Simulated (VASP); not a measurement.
# Li2Ca (Fd-3m) in VASP: notebook, part 2 of 3

VASP 6.6.1. Earlier steps stand in the parts before.

## 4. Single point, r2SCAN

This run uses another cell than the first one, of 29.52 Å³/atom.

Input file POSCAR:

```
Li2Ca
1.0
    0.0000000000      4.4573253579      4.4573253579
    4.4573253579      0.0000000000      4.4573253579
    4.4573253579      4.4573253579      0.0000000000
Li Ca
4 2
Direct
    0.6250000000      0.6250000000      0.6250000000
    0.1250000000      0.6250000000      0.6250000000
    0.6250000000      0.6250000000      0.1250000000
    0.6250000000      0.1250000000      0.6250000000
    0.0000000000      0.0000000000      0.0000000000
    0.2500000000      0.2500000000      0.2500000000
```

Input file INCAR.step1:

```
  PREC = Accurate
  ENCUT = 520
  ISMEAR = 1
  SIGMA = 0.1
  LREAL = False
  LASPH = True
  NELM = 100
  NBANDS = 25
  GGA = PE
  ALGO = Normal
  EDIFF = 1E-4
  LWAVE = True
  LCHARG = False
```

Input file INCAR.step2:

```
  PREC = Accurate
  ENCUT = 520
  EDIFF = 1E-6
  ISMEAR = 1
  SIGMA = 0.1
  LREAL = False
  LASPH = True
  NELM = 100
  ALGO = Normal
  ISIF = 2
  LWAVE = False
  LCHARG = False
  METAGGA = R2SCAN
  LMIXTAU = True
  NBANDS = 25
  ISTART = 1
```

Input file KPOINTS:

```
Automatic mesh
0
Gamma
  5 5 5
```

Potentials or basis: VASP PAW PBE potentials, release 64 (Li_sv, Ca_sv).

Run with:

```console
$ cat potpaw_PBE.64/Li_sv/POTCAR potpaw_PBE.64/Ca_sv/POTCAR > POTCAR
$ cp INCAR.step1 INCAR
$ mpirun -np 1 vasp_std > vasp.out
$ cp INCAR.step2 INCAR
$ mpirun -np 1 vasp_std > vasp.out
```

OUTCAR:

```text
PREC = Accurate
   ENCUT = 520
   EDIFF = 1E-6
   ISMEAR = 1
   LREAL = False
   LASPH = True
   NELM = 100
   ISIF = 2
   METAGGA = R2SCAN
   ISTART = 1

 ion  position               nearest neighbor table
   1  0.625  0.625  0.625-
   2  0.125  0.625  0.625-
   3  0.625  0.625  0.125-
   4  0.625  0.125  0.625-
   5  0.000  0.000  0.000-
   6  0.250  0.250  0.250-

  LATTYP: Found a face centered cubic cell.
 ALAT       =     8.9146507158

  Lattice vectors:

 A1 = (   0.0000000000,   4.4573253579,   4.4573253579)
 A2 = (   4.4573253579,   0.0000000000,   4.4573253579)
 A3 = (   4.4573253579,   4.4573253579,   0.0000000000)

Analysis of symmetry for initial positions (statically):
=====================================================================
 Subroutine PRICEL returns:
 Original cell was already a primitive cell.

 Routine SETGRP: Setting up the symmetry group for a
 face centered cubic supercell.

 Subroutine GETGRP returns: Found 48 space group operations
 (whereof 24 operations were pure point group operations)
 out of a pool of 48 trial point group operations.

The static configuration has the point symmetry T_d .
 The point group associated with its full space group is O_h .

Analysis of symmetry for dynamics (positions and initial velocities):
=====================================================================
 Subroutine PRICEL returns:
 Original cell was already a primitive cell.

 Routine SETGRP: Setting up the symmetry group for a
 face centered cubic supercell.

 Subroutine GETGRP returns: Found 48 space group operations
 (whereof 24 operations were pure point group operations)
 out of a pool of 48 trial point group operations.

The dynamic configuration has the point symmetry T_d .
 The point group associated with its full space group is O_h .

 Subroutine INISYM returns: Found 48 space group operations
 (whereof 24 operations are pure point group operations),
 and found     1 'primitive' translations

----------------------------------------------------------------------------------------

                                     Primitive cell

  volume of cell :     177.1140

  direct lattice vectors                    reciprocal lattice vectors
     0.000000000  4.457325358  4.457325358    -0.112174894  0.112174894  0.112174894
     4.457325358  0.000000000  4.457325358     0.112174894 -0.112174894  0.112174894
     4.457325358  4.457325358  0.000000000     0.112174894  0.112174894 -0.112174894

  length of vectors
     6.303609973  6.303609973  6.303609973     0.194292616  0.194292616  0.194292616

  position of ions in fractional coordinates (direct lattice)
     0.625000000  0.625000000  0.625000000
     0.125000000  0.625000000  0.625000000
     0.625000000  0.625000000  0.125000000
     0.625000000  0.125000000  0.625000000
     0.000000000  0.000000000  0.000000000
     0.250000000  0.250000000  0.250000000

  ion indices of the primitive-cell ions
   primitive index   ion index
[... 28 lines left out ...]
 Subroutine IBZKPT returns following result:
 ===========================================

 Found     10 irreducible k-points:

 Following reciprocal coordinates:
            Coordinates               Weight
  0.000000  0.000000  0.000000      1.000000
  0.200000  0.000000  0.000000      8.000000
  0.400000  0.000000  0.000000      8.000000
  0.200000  0.200000  0.000000      6.000000
  0.400000  0.200000  0.000000     24.000000
 -0.400000  0.200000  0.000000     24.000000
 -0.200000  0.200000  0.000000     12.000000
  0.400000  0.400000  0.000000      6.000000
 -0.400000  0.400000  0.000000     12.000000
 -0.400000  0.400000  0.200000     24.000000
   k-points           NKPTS =     10   k-points in BZ     NKDIM =     10   number of bands    NBANDS=     25
   number of dos      NEDOS =    301   number of ions     NIONS =      6
   total plane-waves  NPLWV = 110592
   dimension x,y,z NGX =    48 NGY =   48 NGZ =   48
   dimension x,y,z NGXF=    96 NGYF=   96 NGZF=   96
   ions per type =               4   2
   NGX,Y,Z   is equivalent  to a cutoff of  12.66, 12.66, 12.66 a.u.
   NGXF,Y,Z  is equivalent  to a cutoff of  25.32, 25.32, 25.32 a.u.
 SYSTEM =  unknown system
   PREC   = accura    normal or accurate (medium, high low for compatibility)
   ISTART =      1    job   : 0-new  1-cont  2-samecut
   ICHARG =      0    charge: 1-file 2-atom 10-const
   ISPIN  =      1    spin polarized calculation?
   LNONCOLLINEAR =      F non collinear calculations
   LSORBIT =      F    spin-orbit coupling
   LASPH  =      T    aspherical Exc in radial PAW
   ENCUT  =  520.0 eV  38.22 Ry    6.18 a.u.  11.72 11.72 11.72*2*pi/ulx,y,z
   NELM   =    100;   NELMIN=  2; NELMDL=  0     # of ELM steps
   EDIFF  = 0.1E-05   stopping-criterion for ELM
   LREAL  =      F    real-space projection
   EDIFFG = 0.1E-04   stopping-criterion for IOM
   NSW    =      0    number of steps for IOM
   IBRION =     -1    ionic relax: 0-MD 1-quasi-New 2-CG
   NFREE  =      0    steps in history (QN), initial steepest desc. (CG)
   ISIF   =      2    stress and relaxation
   ISYM   =      2    0-nonsym 1-usesym 2-fastsym
   POTIM  = 0.5000    time-step for ionic-motion
   TEBEG  =    0.0;   TEEND  =   0.0 temperature during run
   PSTRESS=    0.0 pullay stress
   NELECT =      32.0000    total number of electrons
   NUPDOWN=      -1.0000    fix difference up-down
   EMIN   =  10.00;   EMAX   =-10.00  energy-range for DOS
   EFERMI =   0.00;   METHOD = LEGACY
   ISMEAR =     1;   SIGMA  =   0.10  broadening in eV -4-tet -1-fermi 0-gaus
   EFERMI_NEDOS =   21; number of points for ismear=-14 and -15
   IALGO  =     38    algorithm
   IMIX   =      4    mixing-type and parameters
     AMIX     =   0.40;   BMIX     =  1.00
     AMIX_MAG =   1.60;   BMIX_MAG =  1.00
  volume/ion in A,a.u.               =      29.52       199.20
  Fermi-wavevector in a.u.,A,eV,Ry     =   0.925494  1.748931 11.653934  0.856540
  Thomas-Fermi vector in A             =   2.051355
   LORBIT       =      0    0 simple, 1 ext, 2 COOP (PROOUT), +10 PAW based schemes
   METAGGA = R2SCAN    functional components
   LHFCALC =     F    Hartree Fock is set to
   AEXX    =    0.0000 exact exchange contribution
   IVDW    =     0    specifies the selected vdW correction
   LEPSILON=     F    determine dielectric tensor
   LRPA    =     F    only Hartree local field effects (RPA)
 non-spin polarized calculation
 Methfessel and Paxton  Order N= 1 SIGMA  =   0.10
  energy-cutoff  :      520.00
  volume of cell :      177.11
 maximum number of plane-waves:      4792
   NGX = 23   NGY = 23   NGZ = 23

 number of electron      32.0000039 magnetization

 Free energy of the ion-electron system (eV)
  ---------------------------------------------------
  ext. energy  EPLUGINS =         0.00000000
  ---------------------------------------------------
  free energy    TOTEN  =       -23.68440172 eV

  energy without entropy =      -23.67546371  energy(sigma->0) =      -23.68142238

 E-fermi :   1.0730     XC(G=0):  -7.6448

 val. band max:        1.0626109394   @ k =   0.2000   0.2000   0.0000
 cond. band min:       1.0740449760   @ k =  -0.4000   0.2000   0.0000
 fundamental gap:      0.0114340366
 Fermi energy:         1.0729646200

 k-point     1 :       0.0000    0.0000    0.0000
  band No.  band energies     occupation
      1     -47.0517      2.00000
      2     -47.0428      2.00000
      3     -47.0428      2.00000
      4     -47.0427      2.00000
      5     -42.8721      2.00000
      6     -42.8610      2.00000
[... 269 lines left out ...]
     24       4.2547      0.00000
     25       4.2958      0.00000

------------------------ aborting loop because EDIFF is reached ----------------------------------------

  FORCE on cell =-STRESS in cart. coord.  units (eV):
  Direction    XX          YY          ZZ          XY          YZ          ZX
  --------------------------------------------------------------------------------------
  -------------------------------------------------------------------------------------
  Total       -0.6353384     -0.6353384     -0.6353384      0.0000000      0.0000000     -0.0000000
  in kB       -5.7472841     -5.7472841     -5.7472841      0.0000000      0.0000000     -0.0000000
  external PRESSURE =      -5.7472841 kB  Pullay stress =       0.0000000 kB

 VOLUME and BASIS-vectors are now :
 -----------------------------------------------------------------------------
  energy-cutoff  :      520.00
  volume of cell :      177.11
      direct lattice vectors                 reciprocal lattice vectors
     0.000000000  4.457325358  4.457325358    -0.112174894  0.112174894  0.112174894
     4.457325358  0.000000000  4.457325358     0.112174894 -0.112174894  0.112174894
     4.457325358  4.457325358  0.000000000     0.112174894  0.112174894 -0.112174894

 POSITION                                       TOTAL-FORCE (eV/Angst)
 -----------------------------------------------------------------------------------
      5.57166      5.57166      5.57166         0.000000      0.000000      0.000000
      5.57166      3.34299      3.34299         0.000000      0.000000      0.000000
      3.34299      3.34299      5.57166         0.000000      0.000000      0.000000
      3.34299      5.57166      3.34299         0.000000      0.000000      0.000000
      0.00000      0.00000      0.00000         0.000000      0.000000     -0.000000
      2.22866      2.22866      2.22866        -0.000000     -0.000000      0.000000
 -----------------------------------------------------------------------------------
    total drift:                                0.000000      0.000000      0.000000

  FREE ENERGIE OF THE ION-ELECTRON SYSTEM (eV)
  ---------------------------------------------------
  free  energy   TOTEN  =       -23.6844017175 eV

  energy  without entropy=      -23.6754637112  energy(sigma->0) =      -23.68142238
```

It took 4.2 min on 1 thread of Intel Xeon Platinum 8488C (Sapphire Rapids), shared host; peak memory 0.37 GiB.

What came out:

```
Free energy            : -23.6844 eV
Band gap on the k mesh : zero (bands 16 and 17 overlap by 0.58 eV)
```

Caveat: the cutoff is under 1.25 times the usual one of these potentials, so pressure, stress and relaxed cells hold a basis-set (Pulay) error; the PAW data sets were made with another functional, which shifts forces and pressure a little.

## 5. Single point, r2SCAN

This run uses another cell than the first one, of 30.10 Å³/atom.

POSCAR, as its differences from that of step 4:

```diff
@@ -2,5 +2,5 @@
 1.0
-    0.0000000000      4.4573253579      4.4573253579
-    4.4573253579      0.0000000000      4.4573253579
-    4.4573253579      4.4573253579      0.0000000000
+    0.0000000000      4.4862698401      4.4862698401
+    4.4862698401      0.0000000000      4.4862698401
+    4.4862698401      4.4862698401      0.0000000000
 Li Ca
```

Input file INCAR.step1:

```
SYSTEM = Li2Ca
PREC     = Accurate       ! precision mode
ENCUT    = 520            ! plane-wave cutoff, eV
ISMEAR   = 1              ! smearing method
SIGMA    = 0.1            ! smearing width, eV
LREAL    = .FALSE.        ! projectors in reciprocal space
LASPH    = .TRUE.         ! aspherical terms in the spheres
NELM     = 60             ! most SCF steps
NBANDS   = 25             ! bands
GGA      = PE             ! functional
ALGO     = Normal         ! electronic algorithm
EDIFF    = 1E-4           ! SCF threshold, eV
LWAVE    = .TRUE.         ! write WAVECAR
LCHARG   = .FALSE.        ! write CHGCAR
```

Input file INCAR.step2:

```
SYSTEM = Li2Ca
PREC     = Accurate       ! precision mode
ENCUT    = 520            ! plane-wave cutoff, eV
EDIFF    = 1E-6           ! SCF threshold, eV
ISMEAR   = 1              ! smearing method
SIGMA    = 0.1            ! smearing width, eV
LREAL    = .FALSE.        ! projectors in reciprocal space
LASPH    = .TRUE.         ! aspherical terms in the spheres
NELM     = 60             ! most SCF steps
ALGO     = Normal         ! electronic algorithm
ISIF     = 2              ! what is computed and relaxed
LWAVE    = .FALSE.        ! write WAVECAR
LCHARG   = .FALSE.        ! write CHGCAR
METAGGA  = R2SCAN         ! meta-GGA
LMIXTAU  = .TRUE.       
NBANDS   = 25             ! bands
ISTART   = 1
```

Input file KPOINTS:

```
regular mesh
0
G
  5 5 5
  0 0 0
```

Run with:

```console
$ cat potpaw_PBE.64/Li_sv/POTCAR potpaw_PBE.64/Ca_sv/POTCAR > POTCAR
$ cp INCAR.step1 INCAR
$ mpirun -np 1 vasp_std > vasp.out
$ cp INCAR.step2 INCAR
$ mpirun -np 1 vasp_std > vasp.out
```

Run time: 3.8 min. Hardware: 1 thread of Intel Xeon Platinum 8488C (Sapphire Rapids), shared host; peak memory 0.37 GiB.

It converged, with:

| Item | Value |
| --- | --- |
| Free energy | -23.6717 eV |
| Band gap on the k mesh | zero (bands 16 and 17 overlap by 0.58 eV) |

Levels at points of the mesh, in eV from the Fermi level:
```tsv
k point	band 11	band 12	band 13	band 14	band 15	band 16	band 17	band 18	band 19	band 20
(0.00, 0.00, 0.00)	-24.05	-24.05	-3.89	0.30	0.30	0.30	0.62	0.74	0.74	1.03
```

Caveat: the cutoff is under 1.25 times the usual one of these potentials, so pressure, stress and relaxed cells hold a basis-set (Pulay) error; the PAW data sets were made with another functional, which shifts forces and pressure a little.

(Part 2 of 3 ends here.)
